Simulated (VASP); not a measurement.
**LiTi: structure and properties in VASP**

Aim: relax LiTi, then compute properties on the relaxed cell. The steps: rough relaxation of the start cell, full relaxation (SCAN), second relaxation, density, ELF and potential (SCAN) and bands along the symmetry lines (SCAN). The cell is invented: other elements were put on sites of a known structure type. It may not be a known or stable phase.

Main program and level: VASP 6.6.1; SCAN; plane waves and PAW (Li_sv, Ti_sv); invented cell.

Most raw output is cut from this account.

The database entry behind the starting cell differs from later determinations by our own check (about 0.2 % short), so it need not match the best structure at ambient conditions.

## (1) Starting point

Before any relaxation, the start is as follows. It takes space group P6_3/mmc (No. 194, hexagonal). Conventional cell: a = 3.380 Å, b = 3.380 Å, c = 4.488 Å, α = 90.00°, β = 90.00°, γ = 120.00°. Nearest to Li lie 2 Li at 2.24 Å and 6 Ti at 2.25 Å. Nearest to Ti lie 6 Li at 2.25 Å. Farther neighbours are not listed.

Coordinates:

```xyz
4
Lattice="3.3802 0.0000 0.0000 -1.6901 2.9274 0.0000 0.0000 0.0000 4.4878" Properties=species:S:1:pos:R:3 pbc="T T T"
Li    0.0000    0.0000    0.0000
Li    0.0000    0.0000    2.2439
Ti    0.0000    1.9516    1.1220
Ti    1.6901    0.9758    3.3659
```

## (2) Rough relaxation of the start cell

The start is only an estimate, so a cheap relaxation brings it near a minimum before any careful run. SCAN adds the kinetic-energy density; it is numerically more delicate than r2SCAN.

INCAR reads:

```
SYSTEM = LiTi
PREC = Normal
ENCUT = 650
EDIFF = 1E-05
NELM = 60
ISMEAR = 1
SIGMA = 0.2
LREAL = .FALSE.
ALGO = Normal
METAGGA = SCAN
LASPH = .TRUE.
NBANDS = 21
LORBIT = 11
LWAVE = .FALSE.
LCHARG = .FALSE.
KPAR = 2
IBRION = 2
NSW = 40
ISIF = 3
EDIFFG = -0.04
```

POSCAR reads:

```
LiTi
1.0
    3.3802237300      0.0000000000      0.0000000000
   -1.6901118600      2.9273596200      0.0000000000
    0.0000000000      0.0000000000      4.4878212200
Li Ti
2 2
Direct
    0.0000000000      0.0000000000      0.0000000000
    0.0000000000      0.0000000000      0.5000000000
    0.3333333300      0.6666666700      0.2500000000
    0.6666666700      0.3333333300      0.7500000000
```

KPOINTS reads:

```
Automatic mesh
0
Gamma
6 6 4
0 0 0
```

Potentials, in the order of the species: Li_sv and Ti_sv (PBE family, release 64).

Command:

```
$ mpirun -np 2 vasp_std
```

The job ended after 16 min (2 MPI ranks of AMD EPYC 7R43, shared host; peak memory 0.26 GiB).

The k-mesh is coarse for a metal. This relaxation is a rough one on cheap settings, only to bring the start near its minimum. The PAW data sets were made with PBE, which is usual practice but a small mismatch for other functionals. After so large a change of volume the plane waves of the start cell no longer fit, so the final stress carries a basis-set error. The run keeps the 24 symmetry operations of its start, so it cannot find a distortion of lower symmetry.

Step by step:

| step | energy less that of the first step (eV) | largest force (eV/Å) | pressure (GPa) | volume (Å³) |
| --- | --- | --- | --- | --- |
| 1 | 0.0000 | 0.0000 | 46.63 | 44.41 |
| 2 | -2.8078 | 0.0000 | -0.42 | 68.51 |
| 3 | -2.8079 | 0.0000 | -1.09 | 69.25 |
| 4 | -2.9687 | 0.0000 | -1.19 | 69.02 |
| 5 | -3.4868 | 0.0000 | -2.73 | 67.43 |
| 6 | -3.5061 | 0.0000 | -3.62 | 59.94 |
| 7 | -3.7288 | 0.0000 | -3.83 | 65.78 |
| 8 | -3.8520 | 0.0000 | -4.79 | 63.12 |
| 9 | -3.8444 | 0.0000 | -4.32 | 64.17 |
| 10 | -3.8486 | 0.0000 | 6.75 | 55.29 |
| 11 | -3.9249 | 0.0000 | 0.01 | 59.18 |
| 12 | -3.9253 | 0.0000 | 0.21 | 59.03 |
| 13 | -3.9256 | 0.0000 | 0.38 | 58.93 |
| 14 | -3.9229 | 0.0000 | -0.60 | 59.54 |
| 15 | -3.9252 | 0.0000 | -0.06 | 59.20 |

| cell as run | before | after | change |
| --- | --- | --- | --- |
| a (Å) | 3.380 | 4.434 | +31.2 % |
| b (Å) | 3.380 | 4.434 | +31.2 % |
| c (Å) | 4.488 | 3.477 | -22.5 % |
| volume (Å³/atom) | 11.10 | 14.80 | +33.3 % |

The relaxed structure:

```xyz
4
Lattice="4.4340 0.0000 0.0000 -2.2170 3.8399 0.0000 0.0000 0.0000 3.4771" Properties=species:S:1:pos:R:3 pbc="T T T"
Li    0.0000    0.0000    0.0000
Li    0.0000    0.0000    1.7386
Ti    0.0000    2.5600    0.8693
Ti    2.2170    1.2800    2.6078
```

This step gave:

```
electrons                       : 30
bands                           : 21
irreducible k-points            : 21
symmetry operations             : 24
free energy (TOTEN)             : -33.55 eV
energy at zero smearing         : -33.55 eV
Fermi energy                    : 5.560 eV
pressure                        : -0.05829 GPa
metallic                        : yes
SCF cycles over all ionic steps : 186
```

It ends with forces that vanish by symmetry and a pressure of -0.06 GPa.

## (3) Full relaxation (SCAN)

Properties are meant for the cell that this level of theory prefers, so cell and atoms are relaxed first (ISIF = 3) until forces and stress are small; EDIFFG sets the threshold.

INCAR reads:

```
SYSTEM = LiTi
PREC = Accurate
ENCUT = 650
EDIFF = 1E-06
NELM = 100
ISMEAR = 1
SIGMA = 0.2
LREAL = .FALSE.
ALGO = Normal
METAGGA = SCAN
LASPH = .TRUE.
NBANDS = 21
LORBIT = 11
LWAVE = .FALSE.
LCHARG = .FALSE.
KPAR = 2
IBRION = 2
NSW = 60
ISIF = 3
EDIFFG = -0.01
```

POSCAR reads:

```
LiTi
1.0
    4.4339709354      0.0000000020      0.0000000000
   -2.2169854594      3.8399314674      0.0000000000
    0.0000000000      0.0000000000      3.4771260891
Li Ti
2 2
Direct
    0.0000000000      0.0000000000      0.0000000000
    0.0000000000      0.0000000000      0.5000000000
    0.3333333300      0.6666666700      0.2500000000
    0.6666666700      0.3333333300      0.7500000000
```

KPOINTS reads:

```
Automatic mesh
0
Gamma
7 7 8
0 0 0
```

Command:

```
$ mpirun -np 2 vasp_std
```

It took 27 min on 2 MPI ranks; peak memory 0.46 GiB; 54 min of CPU time.

The steps of the relaxation:

| step | energy less that of the first step (eV) | largest force (eV/Å) | pressure (GPa) | volume (Å³) |
| --- | --- | --- | --- | --- |
| 1 | 0.0000 | 0.0000 | 2.47 | 59.20 |
| 2 | -0.0261 | 0.0000 | -0.14 | 61.17 |
| 3 | -0.0240 | 0.0000 | -0.93 | 61.76 |
| 4 | -0.0257 | 0.0000 | -0.52 | 61.43 |
| 5 | -0.0284 | 0.0000 | -0.14 | 61.11 |
| 6 | -0.0285 | 0.0000 | -0.11 | 61.08 |
| 7 | -0.0286 | 0.0000 | -0.04 | 61.04 |

| conventional cell, symmetrised | before | after | change |
| --- | --- | --- | --- |
| a (Å) | 4.434 | 4.527 | +2.1 % |
| b (Å) | 4.434 | 4.527 | +2.1 % |
| c (Å) | 3.477 | 3.439 | -1.1 % |
| volume (Å³/atom) | 14.80 | 15.26 | +3.1 % |

Final coordinates:

```cif
data_structure
_symmetry_space_group_name_H-M 'P 1'
_symmetry_Int_Tables_number 1
_cell_length_a 4.5269
_cell_length_b 4.5269
_cell_length_c 3.4393
_cell_angle_alpha 90.000
_cell_angle_beta 90.000
_cell_angle_gamma 120.000
_cell_volume 61.04
loop_
_atom_site_label
_atom_site_type_symbol
_atom_site_fract_x
_atom_site_fract_y
_atom_site_fract_z
_atom_site_occupancy
Li1 Li 0.00000 0.00000 0.00000 1
Li2 Li 0.00000 0.00000 0.50000 1
Ti3 Ti 0.33333 0.66667 0.25000 1
Ti4 Ti 0.66667 0.33333 0.75000 1
```

This step gave:

```
irreducible k-points            : 40
free energy (TOTEN)             : -33.77 eV
energy at zero smearing         : -33.77 eV
Fermi energy                    : 5.315 eV
pressure                        : -0.03954 GPa
SCF cycles over all ionic steps : 86
```

It ends with forces that vanish by symmetry and a pressure of -0.04 GPa.

## (4) Second relaxation

The basis stayed that of the start cell while the cell moved. A rerun from the cell reached resets it; the error of the finite cutoff stays.

INCAR is that of step 3.

POSCAR reads:

```
LiTi
1.0
    4.5269264304      0.0000000023      0.0000000000
   -2.2634632065      3.9204332873      0.0000000000
    0.0000000000      0.0000000000      3.4393001853
Li Ti
2 2
Direct
    0.0000000000      0.0000000000      0.0000000000
    0.0000000000      0.0000000000      0.5000000000
    0.3333333300      0.6666666700      0.2500000000
    0.6666666700      0.3333333300      0.7500000000
```

KPOINTS is that of step 3.

Command:

```
$ mpirun -np 2 vasp_std
```

Run time: 7.7 min. Hardware: 2 MPI ranks; peak memory 0.46 GiB; 15 min of CPU time.

Little changed from the start: no atom moved by 0.005 Å and no cell edge by 0.1 %.

This step gave:

- energy at zero smearing: -33.78 eV
- Fermi energy: 5.321 eV
- pressure: 0.001427 GPa
- SCF cycles over all ionic steps: 29

It ends with forces that vanish by symmetry and a pressure of 0.00 GPa. The volume moved by only 0.09 %, so the volume is settled.

## (5) Density, ELF and potential (SCAN)

The relaxed cell gets a fresh self-consistent run, on a basis set for its own volume, to fix the density and to check the remaining stress.

INCAR, as its differences from that of step 4:

```diff
@@ -14,7 +14,5 @@
 LWAVE = .FALSE.
-LCHARG = .FALSE.
-KPAR = 2
-IBRION = 2
-NSW = 60
-ISIF = 3
-EDIFFG = -0.01
+LCHARG = .TRUE.
+ISIF = 2
+LELF = .TRUE.
+LVHAR = .TRUE.
```

POSCAR reads:

```
LiTi
1.0
    4.5242456332      0.0000000023      0.0000000000
   -2.2621228079      3.9181116488      0.0000000000
    0.0000000000      0.0000000000      3.4402816606
Li Ti
2 2
Direct
    0.0000000000      0.0000000000      0.0000000000
    0.0000000000      0.0000000000      0.5000000000
    0.3333333300      0.6666666700      0.2500000000
    0.6666666700      0.3333333300      0.7500000000
```

KPOINTS is that of step 4.

Command:

```
$ mpirun -np 2 vasp_std
```

Wall time 5 min (2 MPI ranks); peak memory 0.32 GiB; 9.9 min of CPU time.

Numbers from this step:

```yaml
scf_cycles: 18
bands: 22
pressure: -5.47e-4 GPa
```

Valence electrons inside each PAW sphere by angular momentum. Sphere charges, by row:

| atom | s (e) | p (e) | d (e) | tot (e) |
| --- | --- | --- | --- | --- |
| Li1 | 2.063 | 0.064 | 0 | 2.127 |
| Li2 | 2.063 | 0.064 | 0 | 2.127 |
| Ti3 | 2.21 | 6.101 | 1.706 | 10.02 |
| Ti4 | 2.21 | 6.101 | 1.706 | 10.02 |

Valence density in the ac plane at fractional y = 0.000, with atoms of Li within 0.2 Å of it. It is the smooth field of the valence electrons, not physical close to the nuclei.

Values in units of 1e0 e/Å³, 10 rows by 14 columns, each cell a mean:
```
5.0 1.6 0.2 0.1 0.1 0.1 0.1 0.1 0.1 0.1 0.1 0.1 0.4 2.8
0.5 0.2 0.1 0.1 0.1 0.2 0.2 0.2 0.2 0.2 0.1 0.1 0.1 0.3
0.2 0.1 0.1 0.1 0.1 0.2 0.2 0.2 0.2 0.2 0.1 0.1 0.1 0.1
2.2 0.7 0.1 0.1 0.1 0.1 0.2 0.2 0.2 0.1 0.1 0.1 0.2 1.3
8.8 2.8 0.2 0.1 0.1 0.1 0.1 0.1 0.1 0.1 0.1 0.1 0.7 5.0
5.0 1.6 0.2 0.1 0.1 0.1 0.1 0.1 0.1 0.1 0.1 0.1 0.4 2.8
0.5 0.2 0.1 0.1 0.1 0.2 0.2 0.2 0.2 0.1 0.1 0.1 0.1 0.3
0.2 0.1 0.1 0.1 0.1 0.2 0.2 0.2 0.2 0.2 0.1 0.1 0.1 0.1
2.2 0.7 0.1 0.1 0.1 0.2 0.2 0.2 0.2 0.1 0.1 0.1 0.2 1.3
8.8 2.8 0.2 0.1 0.1 0.1 0.1 0.1 0.1 0.1 0.1 0.1 0.7 5.0
```
Columns run along a (4.5 Å), rows up along c (3.4 Å). Atoms in or near the plane, at fractional coordinates: Li at (0.00, 0.00), Li at (0.00, 0.50).

Electrostatic potential energy in the ac plane at fractional y = 0.000, with atoms of Li within 0.2 Å of it. With pseudopotentials it is smooth inside the atoms' cores, unlike the true potential.

Values in eV, 10 rows by 14 columns, each cell a mean:
```
-40 -22  -5   0   2   1   0   0   1   2   1  -1  -9 -31
-13  -8  -3   1   2   1   0   0   0   2   1   0  -5 -10
 -9  -6  -2   1   2   1   0  -1   0   1   2   0  -4  -8
-27 -14  -4   0   2   1   0   0   1   2   1  -1  -6 -20
-46 -29  -6   0   2   1   1   0   1   2   1  -2 -12 -40
-40 -22  -5   0   2   1   1   0   1   2   1  -1  -9 -31
-13  -8  -3   1   2   1   0   0   0   1   2   0  -5 -10
 -9  -6  -2   1   2   1   0  -1   0   1   2   0  -4  -8
-27 -14  -4   0   2   1   0   0   1   2   1  -1  -6 -20
-46 -29  -6   0   2   1   1   0   1   2   1  -2 -12 -40
```
Columns run along a (4.5 Å; values clipped at the 3rd and 97th percentile), rows up along c (3.4 Å). Atoms in or near the plane, at fractional coordinates: Li at (0.00, 0.00), Li at (0.00, 0.50).

ELF in the ac plane at fractional y = 0.000, with atoms of Li within 0.2 Å of it. It is the smooth field of the valence electrons, not physical close to the nuclei.

Values in units of 1e-1, 10 rows by 14 columns, each cell a mean:
```
8.5 3.5 0.5 4.0 5.5 4.4 3.0 2.6 3.5 5.0 5.4 2.2 0.8 5.9
1.0 0.4 1.7 5.2 5.6 4.1 2.6 2.2 3.1 4.8 5.8 3.9 0.8 0.5
0.2 0.3 2.3 5.6 5.6 4.0 2.5 2.2 3.0 4.7 5.9 4.5 1.2 0.2
5.0 1.5 0.8 4.5 5.5 4.3 2.8 2.4 3.3 4.9 5.6 2.9 0.6 2.9
9.4 5.6 0.4 3.6 5.4 4.5 3.2 2.7 3.7 5.0 5.3 1.8 1.4 8.3
8.5 3.5 0.5 4.0 5.5 4.4 3.0 2.6 3.5 5.0 5.4 2.2 0.8 5.9
1.0 0.4 1.7 5.2 5.6 4.1 2.6 2.2 3.1 4.8 5.8 3.9 0.8 0.5
0.2 0.3 2.3 5.6 5.6 4.0 2.5 2.2 3.0 4.7 5.9 4.5 1.2 0.2
5.0 1.5 0.9 4.5 5.5 4.3 2.8 2.4 3.3 4.9 5.6 2.9 0.6 2.9
9.4 5.6 0.4 3.6 5.4 4.5 3.2 2.7 3.7 5.0 5.3 1.8 1.4 8.3
```
Columns run along a (4.5 Å), rows up along c (3.4 Å). Atoms in or near the plane, at fractional coordinates: Li at (0.00, 0.00), Li at (0.00, 0.50).

In this run the pressure is 0.00 GPa, small enough to go on.

## (6) Bands along the symmetry lines (SCAN)

Levels along the symmetry lines show where the bands peak and cross; KPOINTS_OPT computes them in the converged potential.

INCAR reads:

```
SYSTEM = LiTi
PREC = Accurate
ENCUT = 650
EDIFF = 1E-06
NELM = 100
ISMEAR = 1
SIGMA = 0.2
LREAL = .FALSE.
ALGO = Normal
METAGGA = SCAN
LASPH = .TRUE.
NBANDS = 29
LORBIT = 11
LWAVE = .FALSE.
LCHARG = .FALSE.
KPAR = 2
```

POSCAR is that of step 5.

KPOINTS is that of step 5.

KPOINTS_OPT reads:

```
Line mode
16
Line-mode
Reciprocal
  0.00000000   0.00000000   0.00000000 GAMMA
  0.50000000   0.00000000   0.00000000 M

  0.50000000   0.00000000   0.00000000 M
  0.33333333   0.33333333   0.00000000 K

  0.33333333   0.33333333   0.00000000 K
  0.00000000   0.00000000   0.00000000 GAMMA

  0.00000000   0.00000000   0.00000000 GAMMA
  0.00000000   0.00000000   0.50000000 A

  0.00000000   0.00000000   0.50000000 A
  0.50000000   0.00000000   0.50000000 L

  0.50000000   0.00000000   0.50000000 L
  0.33333333   0.33333333   0.50000000 H

  0.33333333   0.33333333   0.50000000 H
  0.00000000   0.00000000   0.50000000 A

  0.50000000   0.00000000   0.50000000 L
  0.50000000   0.00000000   0.00000000 M

  0.33333333   0.33333333   0.00000000 K
  0.33333333   0.33333333   0.50000000 H
```

Command:

```
$ mpirun -np 2 vasp_std
```

Run time: 16 min. Hardware: 2 MPI ranks; peak memory 0.53 GiB.

Numbers from this step:

```
SCF cycles : 21
bands      : 29
pressure   : 0.002817 GPa
```

The electronic bands at the labelled points (eV, zero at the Fermi level; # counts the bands kept):

| point | #2 | #3 | #4 | #5 | #6 | #7 | #8 | #9 |
| --- | --- | --- | --- | --- | --- | --- | --- | --- |
| Γ | -1.31 | -1.31 | -1.12 | 0.66 | 0.66 | 1.01 | 1.01 | 1.58 |
| 0.47 of the way | -1.46 | -1.07 | -0.96 | 0.49 | 0.73 | 0.84 | 0.99 | 1.40 |
| M | -2.30 | -1.18 | -0.29 | 0.67 | 0.85 | 0.86 | 0.89 | 1.00 |
| 0.47 of the way | -2.39 | -1.44 | -0.16 | 0.61 | 0.70 | 0.87 | 1.06 | 1.14 |
| K | -3.00 | -1.66 | 0.25 | 0.25 | 0.56 | 0.96 | 1.41 | 1.41 |
| 0.47 of the way | -1.47 | -1.37 | -0.72 | 0.53 | 0.73 | 0.78 | 1.04 | 1.24 |
| Γ | -1.31 | -1.31 | -1.12 | 0.66 | 0.66 | 1.01 | 1.01 | 1.58 |
| 0.47 of the way | -1.24 | -1.24 | -1.05 | -0.05 | -0.05 | 1.32 | 1.32 | 2.01 |
| A | -2.46 | -0.92 | -0.92 | -0.92 | -0.92 | 2.28 | 2.28 | 2.28 |
| 0.47 of the way | -2.17 | -0.78 | -0.78 | -0.68 | -0.68 | 1.80 | 1.80 | 1.87 |
| L | -1.78 | -0.36 | -0.36 | -0.26 | -0.26 | 0.99 | 0.99 | 1.25 |
| 0.53 of the way | -1.60 | -0.59 | -0.59 | -0.24 | -0.24 | 0.89 | 0.89 | 1.52 |
| H | -1.39 | -0.81 | -0.81 | -0.25 | -0.25 | 0.86 | 0.86 | 1.70 |
| 0.47 of the way | -1.98 | -0.75 | -0.75 | -0.49 | -0.49 | 1.41 | 1.41 | 1.77 |
| A | -2.46 | -0.92 | -0.92 | -0.92 | -0.92 | 2.28 | 2.28 | 2.28 |
| jump to L | -1.78 | -0.36 | -0.36 | -0.26 | -0.26 | 0.99 | 0.99 | 1.25 |
| 0.53 of the way | -1.99 | -0.78 | -0.16 | 0.09 | 0.24 | 0.55 | 0.70 | 1.57 |
| M | -2.30 | -1.18 | -0.29 | 0.67 | 0.85 | 0.86 | 0.89 | 1.00 |
| jump to K | -3.00 | -1.66 | 0.25 | 0.25 | 0.56 | 0.96 | 1.41 | 1.41 |
| 0.47 of the way | -2.38 | -1.43 | -0.02 | -0.02 | 0.06 | 0.63 | 1.44 | 1.44 |
| H | -1.39 | -0.81 | -0.81 | -0.25 | -0.25 | 0.86 | 0.86 | 1.70 |

Of the projections kept (Li, Ti), the largest for each band there; the rest of the weight can lie on other orbitals:

| point | #2 | #3 | #4 | #5 | #6 | #7 | #8 | #9 |
| --- | --- | --- | --- | --- | --- | --- | --- | --- |
| Γ | Ti 0.92 | Ti 0.92 | Ti 0.98 | Ti 1.00 | Ti 1.00 | Ti 1.00 | Ti 1.00 | Ti 0.99 |
| M | Ti 0.73 | Ti 0.96 | Ti 0.86 | Ti 1.00 | Ti 0.99 | Ti 0.99 | Ti 1.00 | Ti 0.99 |
| K | Ti 0.93 | Ti 0.74 | Ti 0.98 | Ti 0.98 | Ti 0.99 | Ti 0.98 | Ti 1.00 | Ti 1.00 |
| Γ | Ti 0.92 | Ti 0.92 | Ti 0.98 | Ti 1.00 | Ti 1.00 | Ti 1.00 | Ti 1.00 | Ti 0.99 |
| A | Ti 0.82 | Ti 0.98 | Ti 0.98 | Ti 0.98 | Ti 0.98 | Ti 0.99 | Ti 0.99 | Ti 0.99 |
| L | Ti 0.93 | Ti 0.88 | Ti 0.88 | Ti 0.99 | Ti 0.99 | Ti 0.97 | Ti 0.97 | Ti 0.99 |

There is no gap at this level.

Of the bands kept, 3 cross the Fermi level on this path.

## (7) What came out

```json
{
 "relaxed volume": "15.25 Å³/atom",
 "relaxed conventional cell a, b, c": "4.524, 4.524, 3.440 Å; angles 90.0, 90.0, 120.0°",
 "space group after relaxing, within 0.02 Å": "P6_3/mmc (No. 194)",
 "band gap": "none, a metal"
}
```

**Reading.** With SCAN, LiTi relaxes to 15.25 Å³/atom in space group P6_3/mmc (held by the symmetry of the run) and comes out as a metal. Bands along the symmetry lines (SCAN): Of the bands kept, 3 cross the Fermi level on this path. No search among competing phases was made. All values are for a static lattice at zero temperature.

[Lines on the potential files, build, host, timing and source positions are cut from VASP's logs without a mark.]

[Logs are printed without paths, hosts, clocks, repeated set-up lines and the standing remarks that a program may print on its own settings, such as how far it seeks lower states.]

[Hosts, paths, dates, database ids (printed as entryN), source tags and the programs' standing remarks are cut or masked in the printed files.]

[A measured line is paired with the nearest computed mode of its activity, which favours agreement.]

[In band tables of VASP the shares of atoms and orbitals are scaled to a sum of 1 inside the atoms' spheres.]
